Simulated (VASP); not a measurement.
# Fe3Co (P4/mmm) in VASP: single point with LDA

Aim: the single point of Fe3Co with LDA.

All numbers are computed with VASP 6.6.1; they aren't measurements. Logs are shortened: lines on timing, memory, paths and dates and some standing lists are left out, and cuts for length are marked.

## 1. The crystal as given

The structure is tetragonal, space group P4/mmm (No. 123). The conventional cell has a = 3.717 Å, b = 3.717 Å, c = 2.756 Å, α = 90.00°, β = 90.00°, γ = 90.00°. Fe (site symmetry 4/mmm) is surrounded by 8 Fe at 2.31 Å and 4 Co at 2.63 Å. Around Fe (site symmetry mmm) lie 8 Fe at 2.31 to 2.63 Å and 4 Co at 2.31 Å. Co (site symmetry 4/mmm) has 12 Fe at 2.31 to 2.63 Å as nearest neighbours.

The cell comes from a database or a generator and needn't be the stable form of this composition.

## 2. Single point, LDA, collinear spin, typed start

The input, INCAR:

```
  PREC = Accurate
  ENCUT = 520
  EDIFF = 1E-6
  ISMEAR = 0
  SIGMA = 0.15
  LREAL = F
  LASPH = T
  NELM = 150
  ALGO = Fast
  ISIF = 2
  LWAVE = F
  LCHARG = T
  ISPIN = 2
  MAGMOM = 2.34 2.66 2.66 1.9
  LORBIT = 11
  LMAXMIX = 4
  GGA = CA
  LELF = T
  LVHAR = T
  NBANDS = 28
```

The input, KPOINTS:

```
regular mesh
0
Gamma
  10 10 14
```

The input, POSCAR:

```
Fe3Co
1.0
    3.7172000000      0.0000000000      0.0000000000
    0.0000000000      3.7172000000      0.0000000000
    0.0000000000      0.0000000000      2.7560274745
Fe Co
3 1
Direct
    0.5000000000      0.5000000000      0.0000000000
    0.5000000000      0.0000000000      0.5000000000
    0.0000000000      0.5000000000      0.5000000000
    0.0000000000      0.0000000000      0.0000000000
```

Potentials or basis: VASP PAW LDA potentials, release 64 (Fe, Co).

On the command line:

```console
> cat potpaw_LDA.64/Fe/POTCAR potpaw_LDA.64/Co/POTCAR > POTCAR
> mpirun -np 1 vasp_std > vasp.out
```

OUTCAR:

```text
PREC = Accurate
   ENCUT = 520
   EDIFF = 1E-6
   ISMEAR = 0
   LREAL = F
   LASPH = T
   NELM = 150
   ISIF = 2
   ISPIN = 2
   LORBIT = 11
   GGA = CA

 ion  position               nearest neighbor table
   1  0.500  0.500  0.000-   2 2.31   3 2.31   2 2.31   3 2.31   2 2.31   2 2.31   3 2.31   3 2.31
                             4 2.63   4 2.63   4 2.63   4 2.63
   2  0.500  0.000  0.500-   1 2.31   4 2.31   1 2.31   4 2.31   1 2.31   1 2.31   4 2.31   4 2.31
                             3 2.63   3 2.63   3 2.63   3 2.63
   3  0.000  0.500  0.500-   1 2.31   4 2.31   1 2.31   4 2.31   4 2.31   4 2.31   1 2.31   1 2.31
                             2 2.63   2 2.63   2 2.63   2 2.63
   4  0.000  0.000  0.000-   2 2.31   3 2.31   2 2.31   3 2.31   3 2.31   3 2.31   2 2.31   2 2.31
                             1 2.63   1 2.63   1 2.63   1 2.63

  LATTYP: Found a simple tetragonal cell.
 ALAT       =     3.7172000000
 C/A-ratio  =     0.7414256630

  Lattice vectors:

 A1 = (   3.7172000000,   0.0000000000,   0.0000000000)
 A2 = (   0.0000000000,   3.7172000000,   0.0000000000)
 A3 = (   0.0000000000,   0.0000000000,   2.7560274745)

Analysis of symmetry for initial positions (statically):
=====================================================================
 Subroutine PRICEL returns:
 Original cell was already a primitive cell.

 Routine SETGRP: Setting up the symmetry group for a
 simple tetragonal supercell.

 Subroutine GETGRP returns: Found 16 space group operations
 (whereof 16 operations were pure point group operations)
 out of a pool of 16 trial point group operations.

The static configuration has the point symmetry D_4h.

Analysis of symmetry for dynamics (positions and initial velocities):
=====================================================================
 Subroutine PRICEL returns:
 Original cell was already a primitive cell.

 Routine SETGRP: Setting up the symmetry group for a
 simple tetragonal supercell.

 Subroutine GETGRP returns: Found 16 space group operations
 (whereof 16 operations were pure point group operations)
 out of a pool of 16 trial point group operations.

The dynamic configuration has the point symmetry D_4h.

Analysis of structural, dynamic, and magnetic symmetry:
=====================================================================
 Subroutine PRICEL returns:
 Original cell was already a primitive cell.

 Routine SETGRP: Setting up the symmetry group for a
 simple tetragonal supercell.

 Subroutine GETGRP returns: Found 16 space group operations
 (whereof 16 operations were pure point group operations)
 out of a pool of 16 trial point group operations.

The overall configuration has the point symmetry D_4h.

 Subroutine INISYM returns: Found 16 space group operations
 (whereof 16 operations are pure point group operations),
 and found     1 'primitive' translations

----------------------------------------------------------------------------------------

                                     Primitive cell

  volume of cell :      38.0816

  direct lattice vectors                    reciprocal lattice vectors
     3.717200000  0.000000000  0.000000000     0.269019692  0.000000000  0.000000000
     0.000000000  3.717200000  0.000000000     0.000000000  0.269019692  0.000000000
     0.000000000  0.000000000  2.756027475     0.000000000  0.000000000  0.362841085

  length of vectors
     3.717200000  3.717200000  2.756027475     0.269019692  0.269019692  0.362841085

  position of ions in fractional coordinates (direct lattice)
     0.500000000  0.500000000  0.000000000
     0.500000000  0.000000000  0.500000000
     0.000000000  0.500000000  0.500000000
     0.000000000  0.000000000  0.000000000

  ion indices of the primitive-cell ions
   primitive index   ion index
                 1           1
                 2           2
                 3           3
                 4           4

----------------------------------------------------------------------------------------

 KPOINTS: regular mesh

Automatic generation of k-mesh.
 Grid dimensions read from file:
 generate k-points for:   10   10   14

 Generating k-lattice:

  Cartesian coordinates                     Fractional coordinates (reciprocal lattice)
     0.026901969  0.000000000  0.000000000     0.100000000  0.000000000  0.000000000
     0.000000000  0.026901969  0.000000000     0.000000000  0.100000000  0.000000000
     0.000000000  0.000000000  0.025917220     0.000000000  0.000000000  0.071428571

  Length of vectors
     0.026901969  0.026901969  0.025917220

  Shift w.r.t. Gamma in fractional coordinates (k-lattice)
     0.000000000  0.000000000  0.000000000

 Subroutine IBZKPT returns following result:
 ===========================================

 Found    168 irreducible k-points:

 Following reciprocal coordinates:
            Coordinates               Weight
  0.000000  0.000000  0.000000      1.000000
  0.100000  0.000000  0.000000      4.000000
  0.200000  0.000000  0.000000      4.000000
  0.300000  0.000000  0.000000      4.000000
  0.400000  0.000000  0.000000      4.000000
  0.500000  0.000000  0.000000      2.000000
[... 16 lines left out ...]
  0.100000  0.000000  0.071429      8.000000
  0.200000  0.000000  0.071429      8.000000
 [... further k-points ...]
   k-points           NKPTS =    168   k-points in BZ     NKDIM =    168   number of bands    NBANDS=     28
   number of dos      NEDOS =    301   number of ions     NIONS =      4
   total plane-waves  NPLWV =  15680
   dimension x,y,z NGX =    28 NGY =   28 NGZ =   20
   dimension x,y,z NGXF=    56 NGYF=   56 NGZF=   40
   ions per type =               3   1
   NGX,Y,Z   is equivalent  to a cutoff of  12.52, 12.52, 12.06 a.u.
   NGXF,Y,Z  is equivalent  to a cutoff of  25.05, 25.05, 24.13 a.u.
 SYSTEM =  unknown system
   PREC   = accura    normal or accurate (medium, high low for compatibility)
   ISTART =      0    job   : 0-new  1-cont  2-samecut
   ICHARG =      2    charge: 1-file 2-atom 10-const
   ISPIN  =      2    spin polarized calculation?
   LNONCOLLINEAR =      F non collinear calculations
   LSORBIT =      F    spin-orbit coupling
   LASPH  =      T    aspherical Exc in radial PAW
   ENCUT  =  520.0 eV  38.22 Ry    6.18 a.u.   6.91  6.91  5.12*2*pi/ulx,y,z
   NELM   =    150;   NELMIN=  2; NELMDL= -5     # of ELM steps
   EDIFF  = 0.1E-05   stopping-criterion for ELM
   LREAL  =      F    real-space projection
   EDIFFG = 0.1E-04   stopping-criterion for IOM
   NSW    =      0    number of steps for IOM
   IBRION =     -1    ionic relax: 0-MD 1-quasi-New 2-CG
   NFREE  =      0    steps in history (QN), initial steepest desc. (CG)
   ISIF   =      2    stress and relaxation
   ISYM   =      2    0-nonsym 1-usesym 2-fastsym
   POTIM  = 0.5000    time-step for ionic-motion
   TEBEG  =    0.0;   TEEND  =   0.0 temperature during run
   PSTRESS=    0.0 pullay stress
   NELECT =      33.0000    total number of electrons
   NUPDOWN=      -1.0000    fix difference up-down
   EMIN   =  10.00;   EMAX   =-10.00  energy-range for DOS
   EFERMI =   0.00;   METHOD = LEGACY
   ISMEAR =     0;   SIGMA  =   0.15  broadening in eV -4-tet -1-fermi 0-gaus
   EFERMI_NEDOS =   21; number of points for ismear=-14 and -15
   IALGO  =     68    algorithm
   IMIX   =      4    mixing-type and parameters
     AMIX     =   0.40;   BMIX     =  1.00
     AMIX_MAG =   1.60;   BMIX_MAG =  1.00
  volume/ion in A,a.u.               =       9.52        64.25
  Fermi-wavevector in a.u.,A,eV,Ry     =   1.560778  2.949442 33.144154  2.436027
  Thomas-Fermi vector in A             =   2.663940
   LORBIT       =     11    0 simple, 1 ext, 2 COOP (PROOUT), +10 PAW based schemes
   GGA     = CA    functional components
   LHFCALC =     F    Hartree Fock is set to
   AEXX    =    0.0000 exact exchange contribution
   IVDW    =     0    specifies the selected vdW correction
   LEPSILON=     F    determine dielectric tensor
   LRPA    =     F    only Hartree local field effects (RPA)
 spin polarized calculation
 RMM-DIIS sequential band-by-band and
 Gauss-broadening in eV      SIGMA  =   0.15
  energy-cutoff  :      520.00
  volume of cell :       38.08
 maximum number of plane-waves:      1048
 NGX is ok and might be reduce to    28
   NGX = 13   NGY = 13   NGZ = 11

 number of electron      33.0000017 magnetization       7.1921086

 Free energy of the ion-electron system (eV)
  ---------------------------------------------------
  ext. energy  EPLUGINS =         0.00000000
  ---------------------------------------------------
  free energy    TOTEN  =       -35.39372510 eV

  energy without entropy =      -35.33229329  energy(sigma->0) =      -35.36300920

 E-fermi :   8.9418     XC(G=0): -14.4593

 val. band max:        8.9413911989   @ k =   0.5000   0.3000   0.2143
 cond. band min:       8.9428844144   @ k =   0.4000   0.0000   0.0000
 fundamental gap:      0.0014932155
 Fermi energy:         8.9418468595

 spin component 1

 k-point     1 :       0.0000    0.0000    0.0000
  band No.  band energies     occupation
      1      -0.8496      1.00000
      2       2.7514      1.00000
      3       2.8322      1.00000
      4       2.8568      1.00000
      5       2.9797      1.00000
      6       4.3982      1.00000
[... 20 lines left out ...]
     27      20.5338      0.00000
     28      20.5338      0.00000

 k-point     2 :       0.1000    0.0000    0.0000
  band No.  band energies     occupation
      1      -0.7267      1.00000
      2       2.7906      1.00000
      3       2.8897      1.00000
      4       2.9121      1.00000
      5       3.0406      1.00000
      6       4.4328      1.00000
[... 20 lines left out ...]
     27      20.1183      0.00000
     28      20.3221      0.00000

 k-point     3 :       0.2000    0.0000    0.0000
  band No.  band energies     occupation
      1      -0.3654      1.00000
      2       2.8292      1.00000
      3       3.0531      1.00000
      4       3.1071      1.00000
      5       3.2231      1.00000
      6       4.5338      1.00000
[... 616 lines left out ...]
      3       2.9492      1.00000
      4       2.9912      1.00000
      5       3.0917      1.00000
      6       4.4305      1.00000
[... 20 lines left out ...]
     27      20.3302      0.00000
     28      20.5472      0.00000

 k-point    24 :       0.2000    0.0000    0.0714
  band No.  band energies     occupation
      1      -0.2560      1.00000
      2       2.9159      1.00000
      3       3.1123      1.00000
      4       3.1818      1.00000
      5       3.2697      1.00000
      6       4.5288      1.00000
[... 20 lines left out ...]
     27      20.0966      0.00000
     28      20.2928      0.00000

 [... further k-points ...]

 spin component 2

 k-point     1 :       0.0000    0.0000    0.0000
  band No.  band energies     occupation
      1      -0.4900      1.00000
      2       3.8376      1.00000
      3       3.8843      1.00000
      4       4.1517      1.00000
      5       4.2870      1.00000
      6       5.6734      1.00000
[... 20 lines left out ...]
     27      20.9708      0.00000
     28      20.9708      0.00000

 k-point     2 :       0.1000    0.0000    0.0000
  band No.  band energies     occupation
      1      -0.3664      1.00000
      2       3.8482      1.00000
      3       3.9501      1.00000
      4       4.2164      1.00000
      5       4.3469      1.00000
      6       5.7106      1.00000
[... 20 lines left out ...]
     27      20.6246      0.00000
     28      20.8127      0.00000

 k-point     3 :       0.2000    0.0000    0.0000
  band No.  band energies     occupation
      1      -0.0025      1.00000
      2       3.7883      1.00000
      3       4.1780      1.00000
      4       4.4002      1.00000
      5       4.5263      1.00000
      6       5.8191      1.00000
[... 616 lines left out ...]
      3       4.0319      1.00000
      4       4.2690      1.00000
      5       4.4023      1.00000
      6       5.7036      1.00000
[... 20 lines left out ...]
     27      20.8560      0.00000
     28      21.0483      0.00000

 k-point    24 :       0.2000    0.0000    0.0714
  band No.  band energies     occupation
      1       0.1079      1.00000
      2       3.8804      1.00000
      3       4.2556      1.00000
      4       4.4553      1.00000
      5       4.5766      1.00000
      6       5.8095      1.00000
[... 20 lines left out ...]
     27      20.6952      0.00000
     28      21.2712      0.00000

 [... further k-points ...]
[... 5 lines left out ...]
  --------------------------------------------------------------------------------------
  -------------------------------------------------------------------------------------
  Total        6.6637588      6.6637588      5.4423673      0.0000000     -0.0000000      0.0000000
  in kB      280.3589695    280.3589695    228.9723465      0.0000000     -0.0000000      0.0000000
  external PRESSURE =     263.2300952 kB  Pullay stress =       0.0000000 kB

 VOLUME and BASIS-vectors are now :
 -----------------------------------------------------------------------------
  energy-cutoff  :      520.00
  volume of cell :       38.08
      direct lattice vectors                 reciprocal lattice vectors
     3.717200000  0.000000000  0.000000000     0.269019692  0.000000000  0.000000000
     0.000000000  3.717200000  0.000000000     0.000000000  0.269019692  0.000000000
     0.000000000  0.000000000  2.756027475     0.000000000  0.000000000  0.362841085

 POSITION                                       TOTAL-FORCE (eV/Angst)
 -----------------------------------------------------------------------------------
      1.85860      1.85860      0.00000         0.000000      0.000000      0.000000
      1.85860      0.00000      1.37801         0.000000      0.000000      0.000000
      0.00000      1.85860      1.37801         0.000000      0.000000      0.000000
      0.00000      0.00000      0.00000         0.000000      0.000000      0.000000
 -----------------------------------------------------------------------------------
    total drift:                                0.000000      0.000000      0.000000

  FREE ENERGIE OF THE ION-ELECTRON SYSTEM (eV)
  ---------------------------------------------------
  free  energy   TOTEN  =       -35.3937251015 eV

  energy  without entropy=      -35.3322932905  energy(sigma->0) =      -35.36300920

 total charge

# of ion       s       p       d       tot
------------------------------------------
    1        0.568   0.689   6.446   7.704
    2        0.562   0.696   6.411   7.669
    3        0.562   0.696   6.411   7.669
    4        0.568   0.690   7.388   8.647
--------------------------------------------------
tot          2.261   2.770  26.657  31.688

 magnetization (x)

# of ion       s       p       d       tot
------------------------------------------
    1       -0.005  -0.027   1.773   1.741
    2       -0.007  -0.028   1.990   1.955
    3       -0.007  -0.028   1.990   1.955
    4       -0.010  -0.031   1.446   1.405
--------------------------------------------------
tot         -0.029  -0.114   7.199   7.055
```

Run time: 4 min. Hardware: 1 thread of Intel Xeon Platinum 8488C (Sapphire Rapids), shared host; peak memory 0.34 GiB.

What came out:

* Free energy: -35.3937 eV
* Pressure: 26.3 GPa
* Band gap on the k mesh: none (metal or under the smearing width)
* Net moment: 7.19 μB per cell
* Site moments: Fe +1.74, +1.96; Co +1.41 μB
* Valence electrons inside the program's atomic spheres: Fe 7.70, 7.67; Co 8.65

Levels at points of the mesh, in eV from the Fermi level:
Spin up:
| k point | band 16 | band 17 | band 18 | band 19 | band 20 | band 21 | band 22 | band 23 | band 24 | band 25 |
| --- | --- | --- | --- | --- | --- | --- | --- | --- | --- | --- |
| (0.00, 0.00, 0.00) | -0.59 | 0.15 | 0.15 | 0.20 | 0.53 | 0.53 | 0.77 | 0.77 | 9.04 | 9.19 |
| (0.50, 0.00, 0.00) | -1.36 | -1.24 | -1.17 | -0.99 | -0.88 | 0.20 | 0.72 | 6.19 | 6.28 | 9.37 |
| (0.50, 0.50, 0.00) | -2.03 | -1.40 | -1.40 | -1.31 | -1.26 | 0.48 | 0.61 | 0.83 | 0.83 | 17.81 |
| (0.00, 0.00, 0.50) | -1.22 | -1.19 | -0.80 | -0.79 | -0.55 | 0.03 | 0.19 | 9.54 | 9.54 | 9.60 |
| (0.50, 0.00, 0.50) | -1.02 | -1.01 | -0.87 | -0.77 | -0.66 | 2.47 | 2.57 | 2.82 | 2.89 | 12.27 |
| (0.50, 0.50, 0.50) | -0.70 | -0.09 | 0.07 | 0.07 | 0.22 | 0.34 | 0.56 | 0.56 | 0.82 | 8.26 |
Spin down:
| k point | band 10 | band 11 | band 12 | band 13 | band 14 | band 15 |
| --- | --- | --- | --- | --- | --- | --- |
| (0.00, 0.00, 0.00) | -1.15 | 0.36 | 0.62 | 0.90 | 0.90 | 1.10 |
| (0.50, 0.00, 0.00) | -1.50 | -1.41 | -1.01 | -0.10 | 0.07 | 0.26 |
| (0.50, 0.50, 0.00) | -1.44 | -1.38 | -0.93 | -0.92 | -0.60 | -0.57 |
| (0.00, 0.00, 0.50) | -2.05 | -0.92 | -0.92 | -0.52 | -0.52 | 0.08 |
| (0.50, 0.00, 0.50) | -2.18 | -2.13 | -2.11 | 0.22 | 0.25 | 0.47 |
| (0.50, 0.50, 0.50) | 0.26 | 0.27 | 0.43 | 0.43 | 0.62 | 0.62 |

Caveat: so large a pressure means that the cell lies far from this level's equilibrium, or that cutoff or potentials fall short.
